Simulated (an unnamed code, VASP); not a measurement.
# H: VASP beside the unnamed code

Aim: how closely do two programs agree when they are given the same cell, functional and k mesh? The two relaxations start from unlike cells of this crystal (the structure described is the unnamed code's start), so only their ends are compared.

Program: the unnamed code. Level of theory: plane waves, with VASP 6.6.1 beside it; PBEsol and LDA. Results are calculated unless marked as measured.

## Step 1: Set-up

The structure is tetragonal, space group I4/mmm (No. 139). The conventional cell has a = 3.509 Å, b = 3.509 Å, c = 4.371 Å, α = 90.00°, β = 90.00°, γ = 90.00°. Nearest to H lie 1 H at 0.76 Å.

Coordinates:

```cif
data_structure
_symmetry_space_group_name_H-M 'I4/mmm'
_symmetry_Int_Tables_number 139
_cell_length_a 3.5085
_cell_length_b 3.5085
_cell_length_c 4.3713
_cell_angle_alpha 90.000
_cell_angle_beta 90.000
_cell_angle_gamma 90.000
_cell_volume 53.81
loop_
_atom_site_label
_atom_site_type_symbol
_atom_site_symmetry_multiplicity
_atom_site_Wyckoff_symbol
_atom_site_fract_x
_atom_site_fract_y
_atom_site_fract_z
_atom_site_occupancy
H1 H 4 e 0.00000 0.00000 0.91314 1
```

## Step 2: VASP: relaxation of cell and atoms, PBEsol

The relaxed volume is the usual yardstick between codes: in a stiff, nearly cubic crystal its relative difference is about their pressure difference at one cell divided by the bulk modulus.

Lines of VASP's logs that name or quote its potential files are left out.

Input file INCAR:

```
SYSTEM = H
PREC = Accurate
ENCUT = 500
EDIFF = 1E-07
NELM = 120
ISMEAR = 0
SIGMA = 0.02
LREAL = .FALSE.
ALGO = Normal
GGA = PS
NBANDS = 7
LORBIT = 11
LWAVE = .FALSE.
LCHARG = .FALSE.
ISIF = 3
IBRION = 2
NSW = 80
EDIFFG = -0.005
LASPH = .TRUE.
GGA_COMPAT = .FALSE.
NELMIN = 4
EFERMI = MIDGAP
```

Input file POSCAR:

```
H
1.0
   -1.6784227930      1.6784227930      2.0880206657
    1.6784227930     -1.6784227930      2.0880206657
    1.6784227930      1.6784227930     -2.0880206657
H
2
Direct
    0.9090673941      0.9090673941      0.0000000000
    0.0909326059      0.0909326059      0.0000000000
```

Input file KPOINTS:

```
Automatic mesh
0
Gamma
8 8 8
0 0 0
```

PAW data sets: H (PBE family, release 64).

Run with:

```
$ mpirun -np 1 vasp_std
```

Numbers of over 12 decimals in the logs are rounded to 6 here.

The log of the run:

```text
[banner, memory and clock lines left out]
running    1 mpi-ranks, on    1 nodes
 distrk:  each k-point on    1 cores,    1 groups
 distr:  one band on    1 cores,    1 groups

 POSCAR found type information on POSCAR H
 POSCAR found :  1 types and       2 ions
|                                                                             |
|               ----> ADVICE to this user running VASP <----                  |
|                                                                             |
|     You enforced a specific xc type in the INCAR file but a different       |
|     [... a line on the potential file left out ...]
|     I HOPE YOU KNOW WHAT YOU ARE DOING!                                     |
|                                                                             |

 LDA part: xc-table for (Slater+PW92), standard interpolation
 POSCAR, INCAR and KPOINTS ok, starting setup
 FFT: planning ... GRIDC
 FFT: planning ... GRID_SOFT
 FFT: planning ... GRID
 WAVECAR not read
 entering main loop
       N       E                     dE             d eps       ncg     rms          rms(c)
DAV:   1    -0.672049847742E+01   -0.67205E+01   -0.45754E+02   833   0.178E+02
DAV:   2    -0.701474924562E+01   -0.29425E+00   -0.29425E+00  1106   0.107E+01
DAV:   3    -0.701513147553E+01   -0.38223E-03   -0.38223E-03   945   0.372E-01
DAV:   4    -0.701513194442E+01   -0.46889E-06   -0.46889E-06  1204   0.135E-02
DAV:   5    -0.701513194475E+01   -0.33646E-09   -0.33648E-09   952   0.232E-04    0.415E+00
DAV:   6    -0.667187051799E+01    0.34326E+00   -0.19060E-01   854   0.151E+00    0.226E+00
DAV:   7    -0.652137285563E+01    0.15050E+00   -0.35261E-01   861   0.220E+00    0.239E-01
DAV:   8    -0.652572216249E+01   -0.43493E-02   -0.61119E-03   889   0.314E-01    0.103E-01
DAV:   9    -0.652548279707E+01    0.23937E-03   -0.68897E-04   959   0.114E-01    0.124E-02
DAV:  10    -0.652549434048E+01   -0.11543E-04   -0.10189E-05   952   0.192E-02    0.276E-03
DAV:  11    -0.652549685089E+01   -0.25104E-05   -0.26058E-06   896   0.825E-03    0.301E-04
DAV:  12    -0.652549702065E+01   -0.16975E-06   -0.43179E-08  1043   0.134E-03    0.271E-04
DAV:  13    -0.652549704288E+01   -0.22237E-07   -0.59652E-09   931   0.457E-04
   1 F= -.65254970E+01 E0= -.65254970E+01  d E =-.652550E+01
[... from here on, the cycles between the ionic steps are left out ...]
   2 F= -.65255177E+01 E0= -.65255177E+01  d E =-.206696E-04
   3 F= -.65255462E+01 E0= -.65255462E+01  d E =-.491499E-04
   4 F= -.65255493E+01 E0= -.65255493E+01  d E =-.309321E-05
   5 F= -.65255585E+01 E0= -.65255585E+01  d E =-.122694E-04
   6 F= -.65255766E+01 E0= -.65255766E+01  d E =-.303595E-04
   7 F= -.65256117E+01 E0= -.65256117E+01  d E =-.654915E-04
   8 F= -.65256777E+01 E0= -.65256777E+01  d E =-.131548E-03
   9 F= -.65257929E+01 E0= -.65257929E+01  d E =-.246672E-03
 curvature:  -6.66 expect dE=-0.542E-03 dE for cont linesearch -0.787E-04
 ZBRENT: increasing intervall
 opt :   2.0295  next Energy=    -6.525958 (dE=-0.411E-03)
 bond charge predicted
       N       E                     dE             d eps       ncg     rms          rms(c)
DAV:   1    -0.652618493832E+01   -0.39217E-03   -0.17265E-02   826   0.646E-01    0.999E-02
DAV:   2    -0.652602333182E+01    0.16161E-03   -0.14162E-04   854   0.590E-02    0.549E-02
DAV:   3    -0.652595317425E+01    0.70158E-04   -0.17536E-04   826   0.486E-02    0.353E-03
DAV:   4    -0.652595370794E+01   -0.53369E-06   -0.14875E-06   868   0.749E-03    0.150E-03
DAV:   5    -0.652595377866E+01   -0.70719E-07   -0.26806E-07   931   0.293E-03
  10 F= -.65259538E+01 E0= -.65259538E+01  d E =-.407586E-03
 curvature: -13.93 expect dE=-0.496E-04 dE for cont linesearch -0.474E-04
 trial: gam=-0.04085 g(F)=  0.270E-08 g(S)=  0.356E-05 ort = 0.109E-03 (trialstep = 0.414E+00)
 search vector abs. value=  0.489E-06
 reached required accuracy - stopping structural energy minimisation
```

Parts of OUTCAR (step 2):

```text
ion  position               nearest neighbor table
   1  0.909  0.909  0.000-   2 0.76
   2  0.091  0.091  0.000-   1 0.76

  LATTYP: Found a body centered tetragonal cell.
 ALAT       =     3.3568455860
 C/A-ratio  =     1.2440373632

 Subroutine GETGRP returns: Found 16 space group operations
 (whereof 16 operations were pure point group operations)

The static configuration has the point symmetry D_4h.

 Found     59 irreducible k-points:

   k-points           NKPTS =     59   k-points in BZ     NKDIM =     59   number of bands    NBANDS=      7

   dimension x,y,z NGX =    24 NGY =   24 NGZ =   24
   dimension x,y,z NGXF=    48 NGYF=   48 NGZF=   48

   ENCUT  =  500.0 eV  36.75 Ry    6.06 a.u.   5.76  5.76  5.76*2*pi/ulx,y,z

   NELECT =       2.0000    total number of electrons

 k-points in reciprocal lattice and weights: Automatic mesh
   0.00000000  0.00000000  0.00000000       0.002
   0.12500000  0.00000000  0.00000000       0.016
   0.25000000  0.00000000  0.00000000       0.016
   0.37500000  0.00000000 -0.00000000       0.016
   0.50000000  0.00000000  0.00000000       0.008
   0.12500000  0.12500000 -0.00000000       0.016
   0.25000000  0.12500000 -0.00000000       0.031
   0.37500000  0.12500000 -0.00000000       0.031
   0.50000000  0.12500000  0.00000000       0.031
[...]
-0.37500000 -0.37500000  0.37500000       0.004
   0.50000000  0.50000000  0.50000000       0.002

 average (electrostatic) potential at core
       1 -39.5222       2 -39.5222

 E-fermi :  -3.5334

 k-point     1 :       0.0000    0.0000    0.0000
  band No.  band energies     occupation
      1     -10.4134      2.00000
      2       5.9090      0.00000
      3       9.1257      0.00000
      4      15.7943      0.00000
      5      15.7943      0.00000
      6      17.7781      0.00000
    ...

 k-point     2 :       0.1250    0.0000    0.0000
  band No.  band energies     occupation
      1     -10.2095      2.00000
      2       4.9634      0.00000
      3       9.4888      0.00000
      4      13.9771      0.00000
      5      14.7221      0.00000
      6      18.1742      0.00000
    ...

 k-point     3 :       0.2500    0.0000    0.0000
  band No.  band energies     occupation
      1      -9.6606      2.00000
      2       3.1174      0.00000
      3       9.7615      0.00000
      4      11.8110      0.00000
      5      13.5454      0.00000
      6      17.2804      0.00000
    ...

  Total       -0.0070936     -0.0070936     -0.0068448      0.0000000     -0.0000000      0.0000000
  in kB       -0.5010873     -0.5010873     -0.4835147      0.0000000     -0.0000000      0.0000000
  external PRESSURE =      -0.4952298 kB  Pullay stress =       0.0000000 kB

  energy-cutoff  :      500.00
  volume of cell :       22.68
      direct lattice vectors                 reciprocal lattice vectors
    -1.657882406  1.657882406  2.062984354     0.000000000  0.301589545  0.242367325
     1.657882406 -1.657882406  2.062984354     0.301589545  0.000000000  0.242367325
     1.657882406  1.657882406 -2.062984354     0.301589545  0.301589545  0.000000000

 POSITION                                       TOTAL-FORCE (eV/Angst)
 -----------------------------------------------------------------------------------
      0.00000      0.00000      3.74613        -0.000000     -0.000000      0.000167
      0.00000      0.00000      0.37984         0.000000      0.000000     -0.000167
 -----------------------------------------------------------------------------------
    total drift:                                0.000000      0.000000     -0.000000

  FREE ENERGIE OF THE ION-ELECTRON SYSTEM (eV)
  ---------------------------------------------------
  free  energy   TOTEN  =        -6.5259537787 eV

  energy  without entropy=       -6.5259537787  energy(sigma->0) =       -6.52595378

 reached required accuracy - stopping structural energy minimisation

 total charge
# of ion       s       p       d       tot
------------------------------------------
    1        0.595   0.027   0.000   0.622
    2        0.595   0.027   0.000   0.622
--------------------------------------------------
tot          1.190   0.053   0.000   1.243

[... 3 further parts left out ...]
```

CONTCAR:

```
H
   1.00000000000000
    -1.6578824055060728    1.6578824055060728    2.0629843536849708
     1.6578824055060728   -1.6578824055060728    2.0629843536849708
     1.6578824055060728    1.6578824055060728   -2.0629843536849708
  H
     2
Direct
     0.9079384095531147    0.9079384095531147    0.0000000000000000
     0.0920615904468854    0.0920615904468854    0.0000000000000000
```

The run keeps the 16 symmetry operations of its start, so it cannot find a distortion of lower symmetry.

## Step 3: unnamed code: relaxation of cell and atoms, PBEsol

The unnamed code runs on its default PAW (the set named soft_2) files.

Its own start cell and the same functional, mesh and smearing now go to the unnamed code, which takes its cutoff from its data sets.

Input file input.yaml:

```yaml
crystal:
  lattice:
    - [-1.7542499926, 1.7542499926, 2.1856378939]
    - [1.7542499926, -1.7542499926, 2.1856378939]
    - [1.7542499926, 1.7542499926, -2.1856378939]
  atoms:
    - { symbol: H, position: [0.9131439383, 0.9131439383, 0.0] }
    - { symbol: H, position: [0.0868560617, 0.0868560617, 0.0] }
kpoints:
  mp_grid: { grid: [8, 8, 8] }
hamiltonian:
  xc: pbesol
scf:
  occupations: { method: gaussian, width: 0.02 }
output:
  forces: true
  stress: true
  eigenvalues: true
  write_density: true
  write_potential: true
  elf: true
  volumetric_format: npy
relax:
  adjacent_minimum: "off"
  f_tol: 0.005
  max_steps: 80
  cell: { stress_tol: 0.05 }
```

Run with:

```
$ dft run input.yaml --threads 4 --pin off --max-ram 7168MiB --backend cpu --events-out ev --progress --plain --runs-dir out
```

The log of the run:

```text
Engine: dft, aarch64-unknown-linux-gnu
Pseudopotentials: kind: paw
Pseudopotential: H, paw, valence charge 1, recommended cutoff 420 eV (normal), H.paw
Functional definition: PBEsol
  exchange = pbesol_x
  correlation = pbesol_c
Crystal: 2 atoms, lattice volume = 26.904 Å³
Basis set: ecut = 420 eV, 527 PW (Γ), exchange–correlation on 48×48×48 points (8 copies of the dense FFT grid, shifted against one another)
Bands: 5, of which v1, the nominal top of the filled ones, is band 1 counted from 1 (0 counted from 0)
Symmetry: 16 space group operations
Space group: I4/mmm (ITA 139), of the structure as read, at distance tolerance 3.0e-5 Å
k-points: 59 of 512
Non-local potential: H, projectors of the file, l = 0: 2, l = 1: 1
PAW form: soft (Blöchl's): semilocal exchange-correlation on the pseudo side does not see the compensation charge
PAW one-centre angular grid: H, 110 points (default); XC on 64 Gauss nodes
Initial density: superposition of atomic densities (neutral atoms: chi_scale 0, normalization atom), corrected by the library's trained network
Initial wavefunctions: pseudopotential atomic-orbital guess
Functional: x = pbesol(κ = 0.804, μ = 0.123457), c = pbesol(β = 0.046)
SCF iter   1: F=—  HF=-31.232763 eV  |F-HF|=—  |Δ(HF+E_count)|=         —  Δρ=3.12e-3  dr2=1.73e-3  ethr=1.77e-3  ⟨swp⟩=3.5  Hψ=2613  notcnv=0
preconditioner: auto → none  [insulator: Δε(μ)=8.806 eV  Ē_g=15.855 eV  σ=0.020 eV  W_gap=1.00  n_scr=0 (ndim 8)  ℏωp=10.1 eV  f_vac=0.019  D(μ)=0.00/eV (n_scr^D=0)  ε∞_Penn≈1.4]
SCF iter   2: F=—  HF=-31.232640 eV  |F-HF|=—  |Δ(HF+E_count)|=   1.23e-4  Δρ=1.12e-3  dr2=2.05e-4  ethr=8.64e-5  ⟨swp⟩=1.2  Hψ=777  notcnv=0
SCF iter   3: F=—  HF=-31.232709 eV  |F-HF|=—  |Δ(HF+E_count)|=   6.94e-5  Δρ=9.23e-5  dr2=7.29e-7  ethr=1.02e-5  ⟨swp⟩=2.8  Hψ=433  notcnv=0
SCF iter   4: F=—  HF=-31.232715 eV  |F-HF|=—  |Δ(HF+E_count)|=   5.32e-6  Δρ=7.89e-6  dr2=1.37e-8  ethr=3.65e-8  ⟨swp⟩=2.0  Hψ=354  notcnv=0
iter 5 did not close the SCF: its close was put off for the readings that it lacked (scf_convergence_deferred on its scf_iter line)
SCF iter   5: F=-31.232715 eV  HF=-31.232715 eV  |F-HF|=1.78e-10  |Δ(HF+E_count)|=   3.68e-9  Δρ=4.45e-7  dr2=4.94e-11  ethr=6.87e-10  ⟨swp⟩=2.0  Hψ=354  notcnv=0
SCF iter   6: F=-31.232715 eV  HF=-31.232715 eV  |F-HF|=1.67e-13  |Δ(HF+E_count)|=  1.89e-10  Δρ=6.41e-8  dr2=6.63e-13  ethr=2.47e-12  ⟨swp⟩=3.0  Hψ=885  notcnv=0
SCF 1 converged in 6 iterations: F = -31.232715 eV  dr2 = 6.63e-13
  greatest PAW one-centre occupation: 0.364 electrons in one spin orbital (limit 2), on the H atom at site 1 (counted from 0), in its partial waves of l = 0
relax step   1: F+E_penalty+E_count = -31.23271465 eV  Δ(F+E_penalty+E_count) = +0.000e0 eV  max|allowed force component| = 1.723e-3 eV/Å  Δτ_max = 0.0000 Å  P = +0.022 GPa  Ω = 26.904 Å³  (6 SCF iters, accepted)
Initial density: handed on by an earlier stage of this run
Initial wavefunctions: pseudopotential atomic-orbital guess (no wavefunctions were taken with the density)
iter 1 solved again at ethr=4.73e-8 eV; its pass at ethr=3.10e-3 eV (dr2=9.46e-7 eV) is discarded
SCF iter   1: F=—  HF=-31.232714 eV  |F-HF|=—  |Δ(HF+E_count)|=         —  Δρ=1.59e-7  dr2=4.16e-12  ethr=4.73e-8  ⟨swp⟩=2.3  Hψ=3473  notcnv=0
eigensolver tolerance schedule: the retry pair's looser diagonalisation over-reported the residual by 227608.54 of it (diagonalisation noise at an unbounded share of the residual, at the tolerance the schedule requests for it); recorded, not acted on — ethr = c·dr2/N_el stays at c = 1.0e-1
preconditioner: auto → none  [insulator: Δε(μ)=8.865 eV  Ē_g=15.900 eV  σ=0.020 eV  W_gap=1.00  n_scr=0 (ndim 8)  ℏωp=10.1 eV  f_vac=0.019  D(μ)=0.00/eV (n_scr^D=0)  ε∞_Penn≈1.4]
SCF iter   2: F=-31.232715 eV  HF=-31.232715 eV  |F-HF|=2.21e-12  |Δ(HF+E_count)|=   5.20e-7  Δρ=4.96e-8  dr2=3.21e-13  ethr=1.00e-12  ⟨swp⟩=6.0  Hψ=1542  notcnv=0
SCF 2 converged in 2 iterations: F = -31.232715 eV  dr2 = 3.21e-13
relax step   2: F+E_penalty+E_count = -31.23271465 eV  Δ(F+E_penalty+E_count) = +8.882e-14 eV  max|allowed force component| = 1.725e-3 eV/Å  Δτ_max = 0.0000 Å  P = +0.022 GPa  Ω = 26.904 Å³  stress off target by 2.83e-2 GPa  SCF on the basis re-selected at this cell (its energy is not comparable with the rows above)  (2 SCF iters)
basis re-selected at this cell: Δ(F+E_penalty+E_count) = +8.882e-14 eV, ΔP = +0.000 GPa vs the last step (what re-selecting the basis moved, of the pressure what is left beyond the Pulay correction that the steps carried, after the strain that the cell walked since its last selection, with what the two solves' SCF thresholds leave and, on support functions, any second-order correction that the steps lacked; it is no  [...]
SCF converged after 2 iterations
Free energy (F): -31.232715 eV
Harris-Foulkes:  -31.232715 eV  (|F-HF|=2.21e-12)
Internal energy: -31.232715 eV  (E = F + TS)
E sigma→0 (E₀):  -31.232715 eV
Fermi energy:    -3.649962 eV
--- Per-component energies (eV) ---
  E_band       = -17.588491
  E_kinetic    = 26.288046
  E_local      = -45.368478  (includes V_loc(G=0)·N_el)
  E_nonlocal   = 3.258429
  E_hartree    = 10.766136
  E_xc         = -16.964013
  E_vxc        = -21.977212  (∫ρ·V_xc dr)
  E_paw        = -1.044830  (= ΣΔE_a)
  E_vpaw       = -1.319004  (= ΣTr[D̂ρ^β])
  E_aug_tail   = -0.002541  (compensation charges beyond the density's cutoff)
  E_ewald      = -8.165463
  E_smearing   = -0.000000  (= −TS)
  E_closure    = -0.000000  (closes the sum)
  Σ components = -31.232715   (vs F -31.232715, Δ=0.00e0)
--- Forces (eV/Å), atoms counted from 1 ---
  atom   1  H      0.00000000     0.00000000     0.00172515
  atom   2  H     -0.00000000    -0.00000000    -0.00172515
  max |Σ_I F_I| component: 8.13e-20 eV/Å
--- Stress (GPa, compression-positive) ---
        0.019504       0.000000       0.000000
        0.000000       0.019504       0.000000
        0.000000      -0.000000       0.028335
  P = ⅓ Tr σ = 0.0224 GPa (0.224 kbar)
--- Band table (eV; the first three rows and the last of 59) ---
  k-point 0: bands = ["-10.0255", "4.7104", "8.0636", "14.0104", "14.0104"]
  k-point 1: bands = ["-9.8387", "4.2798", "7.4686", "12.7822", "14.0988"]
  k-point 2: bands = ["-9.3505", "3.4280", "6.3977", "11.0350", "11.1901"]
  k-point 58: bands = ["-8.0822", "1.6691", "6.8679", "7.5417", "7.5417"]
--- Relaxed structure (1 steps of the walk, 1 accepted, 1 SCFs on fresh bases) ---
  F+E_penalty+E_count = -31.23271465 eV   max|allowed force component| = 1.725e-3 eV/Å   (the final SCF, on the basis selected at the relaxed cell)
  cell:  # Å, volume = 26.9043 Å³
    - [-1.7542499926, 1.7542499926, 2.1856378939]
    - [1.7542499926, -1.7542499926, 2.1856378939]
    - [1.7542499926, 1.7542499926, -2.1856378939]
  atoms:
    - { symbol: H, position: [0.913144, 0.913144, 0.0] }
    - { symbol: H, position: [0.086856, 0.086856, 0.0] }
```

It took 0.95 s on 4 threads of Arm Neoverse N1, shared host.

The column dr2 measures how far the density is from self-consistency, as an energy; F and HF (Harris–Foulkes) agree once it is small.

## Step 4: Comparison

Known differences besides the potentials themselves: the cutoff is 420 eV in the unnamed code and 500 eV in VASP; the unnamed code adds a Pulay correction to the stress that steers its cell, VASP none. Total energies have different zeros and are not compared.

Both answers:

```tsv
quantity	unnamed code	VASP	difference
volume (Å³)	26.90	22.68	+18.62 %
edge a after relaxation, in the typed setting (Å)	3.306	3.123	+5.87 %
```

(Part 1 of 2 ends here.)

[Lines on the potential files, build, host, timing and source positions are cut from VASP's logs without a mark.]

[Logs are printed without paths, hosts, clocks, repeated set-up lines and the standing remarks that a program may print on its own settings, such as how far it seeks lower states.]

[Hosts, paths, dates, database ids (printed as entryN), source tags and the programs' standing remarks are cut or masked in the printed files.]

[VASP runs that did not converge can be left out without a line of their own.]
